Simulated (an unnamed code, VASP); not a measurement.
# InP in two plane-wave programs, part 2 of 2

Aim: how closely do two programs agree when they are given the same cell, functional and k mesh? The cell is taken from a series of runs on this material, whose earlier steps may have relaxed, scaled, displaced or heated it; both programs get it as it stands.

VASP 6.6.1 and the unnamed code.

So far: Starting point; VASP: zone-centre phonons, r2SCAN.

In doubt: the program warns that the response may not be converged on this k-mesh, which bears on the force constants and all frequencies.

### Step 3. The unnamed code: zone-centre phonons, r2SCAN

Level of this step: the unnamed code beside VASP: Kohn-Sham DFT, plane waves, r2SCAN (unnamed code).

The unnamed code runs on its PAW soft_1 files.

The same cell, functional and mesh now go to the unnamed code, which takes its cutoff from its data sets.

Input file input.yaml:

```yaml
crystal:
  lattice:
    - [0.0, 2.9925388247, 2.9925388247]
    - [2.9925388247, 0.0, 2.9925388247]
    - [2.9925388247, 2.9925388247, 0.0]
  atoms:
    - { symbol: P, position: [0.75, 0.75, 0.75] }
    - { symbol: In, position: [0.0, 0.0, 0.0] }
kpoints:
  mp_grid: { grid: [12, 12, 12] }
hamiltonian:
  xc: r2scan
  pseudopotentials: { kind: paw, paw: { folder: soft_1 } }
scf:
  occupations: { method: fixed }
output:
  eigenvalues: true
phonons:
  method: dfpt
  dielectric: true
  rigid_motions: translations
```

The run is started by

```console
$ dft run input.yaml --threads 4 --pin off --max-ram 10240MiB --backend cpu --events-out ev --progress --plain --runs-dir out
```

Numbers of over 12 decimals in the logs are rounded to 6 here.

The log of the run:

```text
Engine: dft, x86_64-unknown-linux-gnu
Pseudopotentials: kind: paw
Pseudopotential: P, paw, valence charge 5, recommended cutoff 500 eV (meta_gga), soft_1/P.paw
Pseudopotential: In, paw, valence charge 13, recommended cutoff 500 eV (meta_gga), soft_1/In.paw
Functional definition: r2SCAN
  parameter k0 = 0.174
  parameter k1 = 0.065
  parameter a1 = 4.9479
  exchange = r2scan_x(k0 = k0, k1 = k1, a1 = a1)
  correlation = r2scan_c
Crystal: 2 atoms, lattice volume = 53.598 Å³
Basis set: ecut = 500 eV, 1363 PW (Γ), exchange–correlation on 160×160×160 points (125 copies of the dense FFT grid, shifted against one another)
Bands: 13, of which v1, the nominal top of the filled ones, is band 9 counted from 1 (8 counted from 0)
Symmetry: 24 space group operations
k-points: 280 of 1728 (irreducible under 4 space group operations, time reversal used)
Non-local potential: P, projectors of the file, l = 0: 2, l = 1: 2, l = 2: 1
Non-local potential: In, projectors of the file, l = 0: 2, l = 1: 2, l = 2: 2, l = 3: 1
PAW form: soft (Blöchl's): semilocal exchange-correlation on the pseudo side does not see the compensation charge
PAW frozen core: P, regenerated for the run's functional (the file was generated under x = pbe(κ = 0.804, μ = 0.219515), c = pbe(β = 0.066725))
PAW frozen core: In, regenerated for the run's functional (the file was generated under x = pbe(κ = 0.804, μ = 0.219515), c = pbe(β = 0.066725))
PAW one-centre angular grid: P, 302 points (default); XC on 160 Gauss nodes
PAW one-centre angular grid: In, 590 points (default); XC on 160 Gauss nodes
Initial density: superposition of atomic densities (chi_scale 0.1, normalization cell, long waves kept (reshape's long-wave potential 0.00 eV rms))
Initial wavefunctions: pseudopotential atomic-orbital guess
Functional: x = r2scan, c = r2scan; τ floored in thin density (d = 2e-4 eV/Å³)
SCF iter   1: F=—  HF=-6371.860363 eV  |F-HF|=—  |Δ(HF+E_count)|=         —  Δρ=3.37e-2  dr2=7.68e-1  dr2_τ=1.94e-2  ethr=3.10e-3  ⟨swp⟩=5.0  Hψ=19715  notcnv=0  defer=519
preconditioner: auto → none  [insulator: Δε(μ)=0.909 eV  Ē_g=15.069 eV  n_scr=14 (ndim 8)  ℏωp=21.5 eV  f_vac=0.000  ε∞_Penn≈3.0]
SCF iter   2: F=—  HF=-6371.771169 eV  |F-HF|=—  |Δ(HF+E_count)|=   8.92e-2  Δρ=1.60e-2  dr2=8.66e-2  dr2_τ=2.01e-3  ethr=3.10e-3  ⟨swp⟩=2.3  Hψ=7195  notcnv=0  defer=526
SCF iter   3: F=—  HF=-6371.784458 eV  |F-HF|=—  |Δ(HF+E_count)|=   1.33e-2  Δρ=5.98e-3  dr2=1.47e-2  dr2_τ=4.89e-4  ethr=4.81e-4  ⟨swp⟩=2.6  Hψ=5285  notcnv=0  defer=551
SCF iter   4: F=—  HF=-6371.785945 eV  |F-HF|=—  |Δ(HF+E_count)|=   1.49e-3  Δρ=8.46e-4  dr2=3.14e-4  dr2_τ=1.12e-5  ethr=8.15e-5  ⟨swp⟩=3.0  Hψ=6746  notcnv=0  defer=546
SCF iter   5: F=—  HF=-6371.785851 eV  |F-HF|=—  |Δ(HF+E_count)|=   9.38e-5  Δρ=1.67e-4  dr2=5.88e-6  dr2_τ=4.03e-7  ethr=1.74e-6  ⟨swp⟩=2.0  Hψ=6730  notcnv=0  defer=550
SCF iter   6: F=—  HF=-6371.785853 eV  |F-HF|=—  |Δ(HF+E_count)|=   1.79e-6  Δρ=2.43e-5  dr2=4.33e-7  dr2_τ=7.53e-9  ethr=3.26e-8  ⟨swp⟩=3.0  Hψ=6766  notcnv=0  defer=81
SCF iter   7: F=—  HF=-6371.785854 eV  |F-HF|=—  |Δ(HF+E_count)|=   1.00e-6  Δρ=3.64e-6  dr2=8.10e-9  dr2_τ=9.92e-11  ethr=2.41e-9  ⟨swp⟩=2.0  Hψ=4684  notcnv=0
SCF iter   8: F=-6371.785854 eV  HF=-6371.785854 eV  |F-HF|=4.55e-12  |Δ(HF+E_count)|=   4.54e-9  Δρ=2.37e-7  dr2=2.76e-11  dr2_τ=3.14e-12  ethr=1.00e-12  ⟨swp⟩=8.7  Hψ=29353  notcnv=0
SCF 1 converged in 8 iterations: F = -6371.785854 eV  dr2 = 2.76e-11
  greatest PAW one-centre occupation: 0.981 electrons in one spin orbital (limit 2), on the In atom at site 1 (counted from 0), in its partial waves of l = 2
NSCF: frozen V_eff on 1 k-points
DFPT response loops at Γ: preconditioner auto → none (the input reference at scf.mixing.eps_inf says where Resta's filter doesn't serve); β = 0.50; Broyden in place of MSR1
── the response to a field inside a basis, on 14×14×14 k-points: an SCF that follows is theirs, and a resumed run solves both again ──
Bands: 10, of which v1, the nominal top of the filled ones, is band 9 counted from 1 (8 counted from 0)
k-points: 280
Initial density: handed on by an earlier stage of this run
Initial wavefunctions: pseudopotential atomic-orbital guess (no wavefunctions were taken with the density)
Eigensolver: Dense (280 Hₖ)
SCF iter   1: F=—  HF=-6371.782492 eV  |F-HF|=—  |Δ(HF+E_count)|=         —  Δρ=6.56e-5  dr2=5.94e-7  dr2_τ=1.25e-6  ethr=1.00e-1
preconditioner: auto → none  [insulator: Δε(μ)=0.849 eV  Ē_g=13.014 eV  n_scr=14 (ndim 8)  ℏωp=21.5 eV  f_vac=0.020  ε∞_Penn≈3.7]
SCF iter   2: F=—  HF=-6371.782495 eV  |F-HF|=—  |Δ(HF+E_count)|=   3.03e-6  Δρ=3.32e-5  dr2=1.35e-7  dr2_τ=6.43e-8  ethr=3.30e-9
SCF iter   3: F=-6371.782496 eV  HF=-6371.782496 eV  |F-HF|=1.49e-8  |Δ(HF+E_count)|=   8.26e-7  Δρ=5.75e-6  dr2=2.81e-8  dr2_τ=9.00e-10  ethr=7.51e-10
SCF 1 converged in 3 iterations: F = -6371.782496 eV  dr2 = 2.81e-8
DFPT response loops at Γ: mixed as the last ones told, above
WARN: field response: ε∞ stands inside a basis, on 14×14×14 points; the force constants stand on the 12×12×12 k-mesh, whose period is 10.62 times the interband length at k = (0.0000, 0.0000, 0.0000), direct gap 0.794 eV, under 14: take them and everything formed from them as unconverged, and compare with a denser kpoints.mp_grid
SCF converged after 8 iterations
Free energy (F): -6371.785854 eV
Harris-Foulkes:  -6371.785854 eV  (|F-HF|=4.55e-12)
Internal energy: -6371.785854 eV  (E = F + TS)
E sigma→0 (E₀):  -6371.785854 eV
Fermi energy:    6.075859 eV
--- Per-component energies (eV) ---
  E_band       = -72.404055
  E_kinetic    = 285.415725
  E_local      = -1369.711663  (includes V_loc(G=0)·N_el)
  E_nonlocal   = 359.091437
  E_hartree    = 549.127030
  E_xc         = -198.553583
  E_vxc        = -158.372759  (∫ρ·V_xc dr)
  E_paw        = -4802.627846  (= ΣΔE_a)
  E_vpaw       = -296.416618  (= ΣTr[D̂ρ^β])
  E_aug_tail   = -0.000083  (compensation charges beyond the density's cutoff)
  E_vtau       = 9.335937  (kinetic-family band-sum trace: ∫τ·v_τ [+ j·A + Jᵃ·Aᵃ] dr)
  E_ewald      = -1195.401578
  E_core_change = 0.874707  (= ΣΔE_core)
  E_smearing   = -0.000000  (= −TS)
  E_closure    = 0.000000  (closes the sum)
  Σ components = -6371.785854   (vs F -6371.785854, Δ=0.00e0)
--- Band table (eV; the first three rows and the last of 280) ---
  k-point 0: bands = [... 5 lower, -5.4989, 6.0759, 6.0759, 6.0759, 6.8699, 10.4949, 10.4949, 10.4949]
  k-point 1: bands = [... 5 lower, -5.4229, 5.1915, 5.9946, 5.9946, 7.5262, 10.5118, 10.6228, 10.6228]
  k-point 2: bands = [... 5 lower, -5.2016, 3.9411, 5.7931, 5.7931, 8.0107, 10.8356, 10.9182, 10.9182]
  k-point 279: bands = [... 5 lower, -3.2361, 0.6197, 3.2749, 3.3496, 10.5913, 10.6359, 11.9419, 12.6411]
--- Phonons (Γ-DFPT): 2 representative perturbations + reference, on 280 of 1728 k-points (Σ response iterations 12) ---
  k mesh reduced under 4 symmetry operations, with k and −k counted as one. Each operation leaves every solved perturbation unchanged. A smaller set is not considered because the functional reads the kinetic-energy density
  ASR residual: 8.163e-5 → 0.000e0 eV/Å²; symmetrization residual: 4.555e-6 eV/Å²
  ASR residual per site (eV/Å²): 3.36e-5 8.16e-5
  Γ frequencies (cm⁻¹): 0.00 0.00 0.00 280.91 280.91 280.91
  ε∞ (high-frequency dielectric tensor):
       10.231316     0.000000    -0.000000
        0.000000    10.231316     0.000000
       -0.000000     0.000000    10.231316
  ε⁰ (static dielectric tensor: ions relaxed, cell fixed):
       13.546804     0.000000     0.000000
        0.000000    13.546804     0.000000
        0.000000     0.000000    13.546804
  ε⁰ − ε∞ (ionic part):
        3.315488     0.000000     0.000000
        0.000000     3.315488     0.000000
        0.000000     0.000000     3.315488
  softest optical mode at Γ: 280.91 cm⁻¹; the repairs (sum rule, projections) moved no ω² at Γ by more than (0.73 cm⁻¹)²
  Born effective charges Z* (e; rows j = field, columns β = displacement):
    site 0:
        -2.63659    0.00000   -0.00000
        -0.00000   -2.63659   -0.00000
        -0.00000   -0.00000   -2.63659
    site 1:
         2.63659   -0.00000    0.00000
         0.00000    2.63659    0.00000
         0.00000    0.00000    2.63659
  Z* charge neutrality: 4.010e-4 e pre-enforcement
  solved inside a basis spanned on kpoints, on 14×14×14 k-points transformed towards the longest dipole: ε∞ is read to err by 3.1e-2, Z* by 1.4e-2 e (field_mesh: kpoints solves on kpoints); Z* is corrected for what the basis lacks
  optical modes at Γ without the LO–TO term, one row a degenerate level:
      ω (cm⁻¹)  modes    IR ((D/Å)²/amu)
        280.91      3            19.7242
  optical modes at Γ + LO–TO along q̂ = [1.0000, 0.0000, 0.0000]:
      ω (cm⁻¹)  modes    IR ((D/Å)²/amu)
        280.91      2            13.1494
        323.24      1             6.5747
  optical modes at Γ + LO–TO along q̂ = [0.0000, 1.0000, 0.0000]:
      ω (cm⁻¹)  modes    IR ((D/Å)²/amu)
        280.91      2            13.1494
        323.24      1             6.5747
  optical modes at Γ + LO–TO along q̂ = [0.0000, 0.0000, 1.0000]:
      ω (cm⁻¹)  modes    IR ((D/Å)²/amu)
        280.91      2            13.1494
        323.24      1             6.5747
```

It took 67 s on 4 threads of Intel Xeon 6975P-C (Granite Rapids), shared host; peak memory 1.9 GiB.

The column dr2 measures how far the density is from self-consistency, as an energy; F and HF (Harris–Foulkes) agree once it is small.

### Step 4. Side by side

Known differences besides the potentials themselves: VASP keeps PBE cores, the unnamed code makes them for the functional; fixed occupations in the unnamed code, narrow Gaussian smearing in VASP; the cutoff is 500 eV in the unnamed code and 550 eV in VASP; VASP uses finite displacements, the unnamed code perturbation theory. Total energies have different zeros and are not compared.

Compared:

```
                  quantity  unnamed  VASP  difference
optical mode 1 to 3 (cm⁻¹)   280.9  279.9     +0.37 %
```

Modes are paired by rising frequency, not by their patterns, so a pair may set unlike modes beside each other; they are those without the splitting of longitudinal modes.

### Step 5. Outcome

```yaml
r_m_s_difference_of_the_optical_zone_centre_modes_each_program_s_sorted_by_frequency_zone_centre_phonons_r2scan: 1.0 cm⁻¹
```

The r.m.s. difference of the optical zone-centre modes, each program's sorted by frequency is 1.0 cm⁻¹ (zone-centre phonons, r2SCAN). How closely two codes agree says nothing of how well the functional describes the real material.

[Lines on the potential files, build, host, timing and source positions are cut from VASP's logs without a mark.]

[Logs are printed without paths, hosts, clocks, repeated set-up lines and the standing remarks that a program may print on its own settings, such as how far it seeks lower states.]

[Hosts, paths, dates, database ids (printed as entryN), source tags and the programs' standing remarks are cut or masked in the printed files.]

[VASP runs that did not converge can be left out without a line of their own.]
